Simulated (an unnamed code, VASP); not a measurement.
# Cross-check of GaN between VASP and the unnamed code, part 2 of 2

Aim: how closely do two programs agree when they are given the same cell, functional and k mesh? Of the first pair: The structure shown is the start of the unnamed-code relaxation below; VASP solves that cell, so the two are compared at the walk's first step.

VASP 6.6.1 and the unnamed code.

So far. Step 3 (VASP: single point, PBE, start cell, pair 1): The run ends at a pressure of 4.90 GPa, with forces up to 0.095 eV/Å. Step 6 (VASP: single point, PBE, cell relaxed in part, pair 2): The run ends at a pressure of 3.79 GPa, with forces up to 0.0019 eV/Å.

## Step 7: Side by side

What differs besides the data sets and the points named for the pairs above, as far as they apply: the cutoff is 420 eV in the unnamed code and 600 eV in VASP; the unnamed code's pressure holds a Pulay correction, VASP's none. Total energies have different zeros and are not compared.

Both answers:

```tsv
quantity	unnamed code	VASP	difference
pressure (GPa)	3.91	3.79	+0.12
gap on the k mesh (eV)	1.435	1.440	-0.004
```

A gap on the mesh is an upper bound, since the band edges may lie between its points.

## Step 8: unnamed code: relaxation, PBE

The two programs are compared at the cell with which this relaxation starts, whose forces are those of its first step. The cell compared in this pair holds 23.04 Å³, against 23.01 Å³ for the pair before.

The structure compared here is the start of the unnamed-code relaxation; VASP solves that cell, so the two are compared at the walk's first step.

input.yaml

```yaml
crystal:
  lattice:
    - [-0.0324682866, 2.2386499804, 2.299337604]
    - [2.2386499804, -0.0324682866, 2.299337604]
    - [2.2061816938, 2.2061816938, 0.0]
  atoms:
    - { symbol: "N", position: [0.2513318719, 0.2513318719, 0.2486681281] }
    - { symbol: Ga, position: [-0.0013318719, -0.0013318719, 0.0013318719] }
  conventional_axes: [[0, 0, 1], [1, -1, 0], [1, 1, -1]]
kpoints:
  mp_grid: { grid: [16, 16, 16] }
hamiltonian:
  xc: pbe
  pseudopotentials: { kind: paw, paw: { folder: soft_1 } }
scf:
  occupations: { method: fixed }
output:
  forces: true
  stress: true
  eigenvalues: true
relax:
  adjacent_minimum: "off"
  f_tol: 0.001
  max_steps: 60
  cell: { stress_tol: 0.01, fix: [a, angles] }
```

Launch:

```console
> dft run input.yaml --threads 4 --pin off --max-ram 10240MiB --backend cpu --events-out ev --progress --plain --runs-dir out
```

Numbers of over 12 decimals in the logs are rounded to 6 here.

The program printed:

```text
[...]
Crystal: 2 atoms, lattice volume = 23.042 Å³
Basis set: ecut = 420 eV, 451 PW (Γ), exchange–correlation on 48×48×48 points (8 copies of the dense FFT grid, shifted against one another)
Bands: 13, of which v1, the nominal top of the filled ones, is band 9 counted from 1 (8 counted from 0)
Symmetry: 4 space group operations
[...]
k-points: 621 of 4096 (time reversal used)
[...]
k-point 620: bands = [... 5 lower, -2.1211, 3.1610, 6.7777, 7.1771, 12.9223, 16.4478, 20.8061, 23.2928]
--- Relaxed structure (5 steps of the walk, 5 accepted, 2 SCFs on fresh bases) ---
[...]
cell:  # Å, volume = 23.1477 Å³
    - [-0.031727, 2.237908, 2.311425]
    - [2.237908, -0.031727, 2.311425]
    - [2.2061816938, 2.2061816938, 0.0]
  atoms:
    - { symbol: N, position: [0.252039, 0.252039, 0.247961] }
    - { symbol: Ga, position: [-0.00203851, -0.00203851, 0.00203851] }
[key lines of the parts left out:]
SCF converged after 4 iterations
Free energy (F): -4167.894326 eV
Fermi energy:    9.621302 eV
P = ⅓ Tr σ = 2.8694 GPa (28.694 kbar)
```

Elapsed: 21 s, on 4 threads of Intel Xeon Platinum 8375C at 2.90GHz (Ice Lake), shared host; peak memory 0.62 GiB.

## Step 9: VASP: single point, PBE, start cell, pair 3

The same cell, functional and mesh now go to VASP, with its own data sets.

INCAR

```
SYSTEM = GaN
PREC = Accurate
ENCUT = 520
EDIFF = 1E-06
NELM = 120
ISMEAR = 0
SIGMA = 0.01
LREAL = .FALSE.
ALGO = Normal
GGA = PE
NBANDS = 15
LORBIT = 11
LWAVE = .FALSE.
LCHARG = .FALSE.
ISIF = 2
LASPH = .TRUE.
GGA_COMPAT = .FALSE.
EFERMI = MIDGAP
KPAR = 2
```

POSCAR

```
GaN
1.0
   -0.0324680000      2.2386500000      2.2993380000
    2.2386500000     -0.0324680000      2.2993380000
    2.2061820000      2.2061820000      0.0000000000
N Ga
1 1
Direct
    0.2513319051      0.2513319051      0.2486680949
    0.9986680949      0.9986680949      0.0013319051
```

KPOINTS

```
Automatic mesh
0
Gamma
16 16 16
0 0 0
```

Potentials, in the order of the species: N and Ga_d (PBE family, release 64).

Launch:

```console
> mpirun -np 2 vasp_std
```

The program printed:

```text
[... set-up lines as in an earlier step ...]
 entering main loop
       N       E                     dE             d eps       ncg     rms          rms(c)
DAV:   1     0.836375175116E+02    0.83638E+02   -0.95462E+03 20725   0.215E+03
DAV:   2    -0.794060286329E+01   -0.91578E+02   -0.85452E+02 21388   0.339E+02
DAV:   3    -0.140467839243E+02   -0.61062E+01   -0.60784E+01 21003   0.757E+01
DAV:   4    -0.141242460532E+02   -0.77462E-01   -0.77444E-01 23632   0.919E+00
[...]
DAV:  11    -0.121336786440E+02    0.89340E-04   -0.28685E-04 27427   0.272E-01    0.816E-03
DAV:  12    -0.121336847719E+02   -0.61279E-05   -0.29115E-05 21643   0.591E-02    0.941E-03
DAV:  13    -0.121336845911E+02    0.18076E-06   -0.98088E-07 20067   0.116E-02
   1 F= -.12133685E+02 E0= -.12133685E+02  d E =0.000000E+00
```

OUTCAR, selected parts (step 9):

```text
  Total        0.7197346      0.7197346      0.2129268      0.6959519      0.0000000      0.0000000
  in kB       50.0459701     50.0459701     14.8056350     48.3922675      0.0000000      0.0000000
  external PRESSURE =      38.2991918 kB  Pullay stress =       0.0000000 kB

 POSITION                                       TOTAL-FORCE (eV/Angst)
 -----------------------------------------------------------------------------------
      1.10309      1.10309      1.15579        -0.000000     -0.000000      0.088652
      2.20618      2.20618      4.59255         0.000000      0.000000     -0.088652
 -----------------------------------------------------------------------------------
    total drift:                                0.000002      0.000002     -0.000290

  FREE ENERGIE OF THE ION-ELECTRON SYSTEM (eV)
  ---------------------------------------------------
  free  energy   TOTEN  =       -12.1336845911 eV

  energy  without entropy=      -12.1336845911  energy(sigma->0) =      -12.13368459

[... 1 part as in an earlier step ...]

[... 2 further parts left out ...]
[key lines of the parts left out:]
E-fermi :   6.1060
```

The run ends at a pressure of 3.83 GPa, with forces up to 0.089 eV/Å.

## Step 10: Differences

Forces (eV/Å; atoms numbered as in POSCAR):

```tsv
atom	unnamed code x, y, z	VASP x, y, z
N1	0.000, 0.000, 0.091	0.000, 0.000, 0.089
Ga2	0.000, 0.000, -0.091	0.000, 0.000, -0.089
```

The forces differ by 1.6 meV/Å r.m.s., which is 3.0 % of the r.m.s. force of 0.051 eV/Å (both taken over all components).

## Step 11: Summary of results

```
r.m.s. force difference (single point, PBE, start cell, pair 1)                   : 1.9 meV/Å
difference in gap on the k mesh (single point, PBE, cell relaxed in part, pair 2) : -0.0042 eV
r.m.s. force difference (single point, PBE, start cell, pair 3)                   : 1.6 meV/Å
```

**Reading.** The r.m.s. force difference is 1.9 meV/Å (single point, PBE, start cell, pair 1), within the 12 meV/Å picked in this series as the mark of a large difference. 13 further pairs of this series are not shown here. Such differences can come from data sets, numerical settings and the points named under the comparisons, not from the functional's error against experiment.

[Lines on the potential files, build, host, timing and source positions are cut from VASP's logs without a mark.]

[Logs are printed without paths, hosts, clocks, repeated set-up lines and the standing remarks that a program may print on its own settings, such as how far it seeks lower states.]

[Hosts, paths, dates, database ids (printed as entryN), source tags and the programs' standing remarks are cut or masked in the printed files.]

[VASP runs that did not converge can be left out without a line of their own.]
